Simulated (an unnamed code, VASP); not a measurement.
# MgAl2S4: VASP beside the unnamed code, part 2 of 2

One calculation is typed for both programs; each brings its own data sets and cutoff. How far apart do they land? The structure shown is the end of the VASP relaxation below.

VASP 6.6.1 and the unnamed code.

So far: Set-up; VASP: relaxation, PBEsol; the unnamed code: single point, PBEsol.

## Step 4: Side by side

Known differences besides the potentials themselves: the data sets hold 40 valence electrons in the unnamed code (default PAW (the set named soft_2) files) and 32 in VASP; the cutoff is 420 eV in the unnamed code and 300 eV in VASP (PREC = Normal); the unnamed code makes its cores anew for this functional, VASP keeps those of its PBE data sets; VASP leaves aspherical gradient terms in its spheres out (LASPH is not set), the unnamed code keeps them. Total energies have different zeros and are not compared.

Both answers:

| quantity | unnamed code | VASP | difference |
| --- | --- | --- | --- |
| gap on the k mesh (eV) | 2.027 | 2.041 | -0.014 |

At this near-relaxed geometry the largest component of a force difference is 16 meV/Å. A gap on the mesh is an upper bound, since the band edges may lie between its points. VASP's last cycles still show a density residual of 1e-02, so its state may not be settled.

## Step 5: VASP: band structure, PBEsol

The same path points are solved in both programs, so levels can be compared one by one.

INCAR reads:

```
SYSTEM = MgAl2S4
PREC = Normal
ENCUT = 300
EDIFF = 1E-06
NELM = 120
ISMEAR = 0
SIGMA = 0.05
LREAL = .FALSE.
ALGO = Fast
GGA = PS
NBANDS = 34
LORBIT = 11
LWAVE = .FALSE.
LCHARG = .TRUE.
IDIPOL = 3
LDIPOL = .TRUE.
DIPOL = 0.5 0.5 0.5
LVHAR = .TRUE.
LVACPOTAV = .TRUE.
LELF = .TRUE.
NEDOS = 1500
```

POSCAR reads:

```
MgAl2S4
1.0
    3.7152318600      0.0000000000      0.0000000000
   -1.8576159300      3.2174851720      0.0000000000
    0.0000000000      0.0000000000     24.0383722454
S Al Mg
4 2 1
Direct
    0.6666666670      0.3333333330      0.6868666734
    0.3333333330      0.6666666670      0.5567691907
    0.0000000000      0.0000000000      0.4432308093
    0.6666666670      0.3333333330      0.3131333266
    0.3333333330      0.6666666670      0.6469076187
    0.0000000000      0.0000000000      0.3530923813
    0.6666666670      0.3333333330      0.5000000000
```

KPOINTS reads:

```
Automatic mesh
0
Gamma
9 9 1
0 0 0
```

KPOINTS_OPT reads:

```
Line mode
14
Line-mode
Reciprocal
  0.00000000   0.00000000   0.00000000 GAMMA
  0.50000000   0.00000000   0.00000000 M

  0.50000000   0.00000000   0.00000000 M
  0.33333333   0.33333333   0.00000000 K

  0.33333333   0.33333333   0.00000000 K
  0.00000000   0.00000000   0.00000000 GAMMA
```

The projector-augmented-wave data sets are S, Al and Mg (PBE family, release 64).

The run is started by

```sh
$ mpirun -np 4 vasp_std
```

Numbers of over 12 decimals in the logs are rounded to 6 here.

Output:

```text
[banner, memory and clock lines left out]
running    4 mpi-ranks, on    1 nodes
[...]
[... a notice as in an earlier step ...]

 LDA part: xc-table for (Slater+PW92), standard interpolation
|                                                                             |
|           W    W    AA    RRRRR   N    N  II  N    N   GGGG   !!!           |
|           W    W   A  A   R    R  NN   N  II  NN   N  G    G  !!!           |
|           W    W  A    A  R    R  N N  N  II  N N  N  G       !!!           |
|           W WW W  AAAAAA  RRRRR   N  N N  II  N  N N  G  GGG   !            |
|           WW  WW  A    A  R   R   N   NN  II  N   NN  G    G                |
|           W    W  A    A  R    R  N    N  II  N    N   GGGG   !!!           |
|                                                                             |
|     The number of bands has been changed from the values supplied in        |
|     The orbitals not found in the WAVECAR file will be initialized with     |
|     random numbers, which is usually adequate. For correlated               |
[...]
1 F= -.35579360E+02 E0= -.35579360E+02  d E =-.103171E-10
 Start KPOINTS_OPT (optional k-point list driver)
k-point batch [1-12\42]
       N       E                     dE             ncg
DAV:   1    -0.308337953103E+03   -0.36160E+04      864
DAV:   2    -0.203976032086E+04   -0.17314E+04     1176
DAV:   3    -0.224844609902E+04   -0.20869E+03     1072
DAV:   4    -0.225349422738E+04   -0.50481E+01     1176
DAV:   5    -0.225361740858E+04   -0.12318E+00     1120
DAV:   6    -0.225362324344E+04   -0.58349E-02     1216
DAV:   7    -0.225362352084E+04   -0.27740E-03     1140
DAV:   8    -0.225362353128E+04   -0.10440E-04     1120
DAV:   9    -0.225362353164E+04   -0.36032E-06      772
[...]
k-point batch [37-42\42]
       N       E                     dE             ncg
DAV:   1     0.364546726188E+04   -0.49163E+03      432
DAV:   2     0.273061854073E+04   -0.91485E+03      560
DAV:   3     0.261259085165E+04   -0.11803E+03      544
DAV:   4     0.260980374915E+04   -0.27871E+01      544
DAV:   5     0.260973395976E+04   -0.69789E-01      596
DAV:   6     0.260973091839E+04   -0.30414E-02      592
DAV:   7     0.260973085286E+04   -0.65522E-04      592
DAV:   8     0.260973084945E+04   -0.34184E-05      544
DAV:   9     0.260973084930E+04   -0.14210E-06      384
```

Parts of OUTCAR (step 5):

```text
  Total       -1.7186789     -1.7186789     -0.6726338     -0.0000000      0.0000000      0.0000000
  in kB       -9.5829187     -9.5829187     -3.7504356     -0.0000000      0.0000000      0.0000000
  external PRESSURE =      -7.6387576 kB  Pullay stress =       0.0000000 kB

 POSITION                                       TOTAL-FORCE (eV/Angst)
 -----------------------------------------------------------------------------------
      1.85762      1.07250     16.51116        -0.000000      0.000000     -0.028023
     -0.00000      2.14499     13.38383        -0.000000      0.000000     -0.019590
      0.00000      0.00000     10.65455         0.000000      0.000000      0.019590
      1.85762      1.07250      7.52722         0.000000      0.000000      0.028023
     -0.00000      2.14499     15.55061         0.000000     -0.000000     -0.017833
      0.00000      0.00000      8.48777        -0.000000      0.000000      0.017833
      1.85762      1.07250     12.01919         0.000000      0.000000      0.000000
 -----------------------------------------------------------------------------------
    total drift:                                0.000029     -0.000015      0.000018

  FREE ENERGIE OF THE ION-ELECTRON SYSTEM (eV)
  ---------------------------------------------------
  free  energy   TOTEN  =       -35.5793597234 eV

  energy  without entropy=      -35.5793597234  energy(sigma->0) =      -35.57935972

[... 1 part as in an earlier step ...]

[... 2 further parts left out ...]
[key lines of the parts left out:]
E-fermi :  -0.5617
```

## Step 6: unnamed code: band structure, PBEsol

The same cell, functional, mesh and smearing now go to the unnamed code, which takes its cutoff from its data sets.

input.yaml reads:

```yaml
crystal:
  lattice:
    - [3.71523186, 0.0, 0.0]
    - [-1.85761593, 3.217485172, 0.0]
    - [0.0, 0.0, 24.0383722454]
  atoms:
    - { symbol: S, position: [0.666666667, 0.333333333, 0.6868666734] }
    - { symbol: S, position: [0.333333333, 0.666666667, 0.5567691907] }
    - { symbol: S, position: [0.0, 0.0, 0.4432308093] }
    - { symbol: S, position: [0.666666667, 0.333333333, 0.3131333266] }
    - { symbol: Al, position: [0.333333333, 0.666666667, 0.6469076187] }
    - { symbol: Al, position: [0.0, 0.0, 0.3530923813] }
    - { symbol: Mg, position: [0.666666667, 0.333333333, 0.5] }
hamiltonian:
  xc: pbesol
  pseudopotentials: { kind: paw }
kpoints:
  mp_grid: { grid: [9, 9, 1] }
  band_path:
    path:
      - [0.0, 0.0, 0.0]
      - [0.03846, 0.0, 0.0]
      - [0.07692, 0.0, 0.0]
      - [0.15385, 0.0, 0.0]
      - [0.19231, 0.0, 0.0]
      - [0.26923, 0.0, 0.0]
      - [0.30769, 0.0, 0.0]
      - [0.34615, 0.0, 0.0]
      - [0.42308, 0.0, 0.0]
      - [0.46154, 0.0, 0.0]
      - [0.5, 0.0, 0.0]
      - [0.48718, 0.02564, 0.0]
      - [0.47436, 0.05128, 0.0]
      - [0.44872, 0.10256, 0.0]
      - [0.4359, 0.12821, 0.0]
      - [0.41026, 0.17949, 0.0]
      - [0.39744, 0.20513, 0.0]
      - [0.37179, 0.25641, 0.0]
      - [0.35897, 0.28205, 0.0]
      - [0.34615, 0.30769, 0.0]
      - [0.33333, 0.33333, 0.0]
      - [0.30769, 0.30769, 0.0]
      - [0.25641, 0.25641, 0.0]
      - [0.23077, 0.23077, 0.0]
      - [0.20513, 0.20513, 0.0]
      - [0.15385, 0.15385, 0.0]
      - [0.12821, 0.12821, 0.0]
      - [0.07692, 0.07692, 0.0]
      - [0.05128, 0.05128, 0.0]
      - [0.0, 0.0, 0.0]
    npoints: 1
scf:
  occupations: { method: gaussian, width: 0.05 }
  n_extra_bands: 9
efield:
  axis: 3
  dipole_correction: true
  ramp_width: 0.04
output:
  forces: true
  eigenvalues: true
  write_density: true
  write_potential: true
  elf: true
  volumetric_format: npy
```

The run is started by

```sh
$ dft run input.yaml --threads 4 --pin off --max-ram 9216MiB --backend cpu --events-out ev --progress --plain --runs-dir out
```

Output:

```text
[...]
Crystal: 7 atoms, lattice volume = 287.348 Å³
Basis set: ecut = 420 eV, 5649 PW (Γ), exchange–correlation on 50×50×324 points (8 copies of the dense FFT grid, shifted against one another)
Bands: 29, of which v1, the nominal top of the filled ones, is band 20 counted from 1 (19 counted from 0)
Symmetry: 6 space group operations
[...]
k-point 1: bands = [... 16 lower, -1.1175, -0.7714, -0.6239, -0.2476, 2.4184, 2.6181, 4.1684, 4.2647, ... 5 higher]
  k-point 2: bands = [... 16 lower, -1.7750, -1.3323, -1.0557, -0.3805, 2.7088, 2.8065, 4.0297, 4.4153, ... 5 higher]
  k-point 11: bands = [... 16 lower, -2.4049, -2.0180, -2.0180, -1.6865, 3.3791, 3.3792, 4.4382, 4.4383, ... 5 higher]
[key lines of the parts left out:]
SCF converged after 7 iterations
Free energy (F): -6508.897805 eV
Fermi energy:    0.804639 eV
Dipole field:    D = 0.000059 V/Å  (p = 0.000094 e·Å, saw-weighted, corrected)
Work function:   Φ+ = 4.4062 eV   Φ− = 4.4077 eV
```

Wall time 3.6 s (4 threads of Intel Xeon Platinum 8488C (Sapphire Rapids), shared host); peak memory 0.62 GiB.

## Step 7: Side by side

Compared:

| quantity | unnamed code | VASP | difference |
| --- | --- | --- | --- |
| gap over the path points (eV) | 2.027 | 2.039 | -0.012 |

Levels at points of the path, from each program's valence-band top (eV; 4 filled, then empty):

| k (reciprocal lattice) | unnamed code | VASP |
| --- | --- | --- |
| 0.000 0.000 0.000 | -0.43 -0.43 0.00 0.00 2.03 2.26 4.46 | -0.43 -0.43 0.00 0.00 2.04 2.27 4.46 |
| 0.038 0.000 0.000 | -0.49 -0.45 -0.06 0.00 2.12 2.35 4.50 | -0.50 -0.45 -0.06 0.00 2.13 2.36 4.51 |
| 0.077 0.000 0.000 | -0.68 -0.50 -0.22 -0.02 2.36 2.57 4.53 | -0.68 -0.50 -0.22 -0.02 2.37 2.58 4.55 |
| 0.154 0.000 0.000 | -1.23 -0.70 -0.66 -0.08 2.90 3.08 4.23 | -1.23 -0.70 -0.67 -0.08 2.92 3.09 4.25 |
| 0.192 0.000 0.000 | -1.46 -0.95 -0.77 -0.13 2.98 3.11 4.23 | -1.46 -0.95 -0.77 -0.13 2.99 3.13 4.24 |
| 0.269 0.000 0.000 | -1.73 -1.32 -0.97 -0.24 2.73 2.78 4.12 | -1.73 -1.33 -0.97 -0.24 2.75 2.79 4.13 |
| 0.308 0.000 0.000 | -1.90 -1.42 -1.06 -0.30 2.56 2.58 3.91 | -1.90 -1.42 -1.07 -0.30 2.58 2.59 3.93 |
| 0.346 0.000 0.000 | -2.07 -1.49 -1.14 -0.36 2.40 2.41 3.70 | -2.07 -1.49 -1.15 -0.36 2.41 2.43 3.71 |
| 0.423 0.000 0.000 | -2.15 -1.61 -1.26 -0.44 2.14 2.19 3.37 | -2.15 -1.61 -1.26 -0.44 2.15 2.20 3.38 |
| 0.462 0.000 0.000 | -2.09 -1.66 -1.29 -0.46 2.07 2.13 3.28 | -2.10 -1.66 -1.29 -0.46 2.08 2.14 3.30 |

At this near-relaxed geometry the largest component of a force difference is 13 meV/Å. Among the levels compared at these points, filled levels agree within 11 meV and empty ones within 24 meV.

## Step 8: Outcome

```json
{"difference in gap on the k mesh (single point, PBEsol)": "-0.014 eV", "r.m.s. force difference (single point, PBEsol)": "6.6 meV/Å", "difference in gap over the path points (band structure, PBEsol)": "-0.012 eV"}
```

In words: The r.m.s. force difference is 6.6 meV/Å (single point, PBEsol), within the 12 meV/Å picked in this series as the mark of a large difference. How closely two codes agree says nothing of how well the functional describes the real material.

[Lines on the potential files, build, host, timing and source positions are cut from VASP's logs without a mark.]

[Logs are printed without paths, hosts, clocks, repeated set-up lines and the standing remarks that a program may print on its own settings, such as how far it seeks lower states.]

[Hosts, paths, dates, database ids (printed as entryN), source tags and the programs' standing remarks are cut or masked in the printed files.]
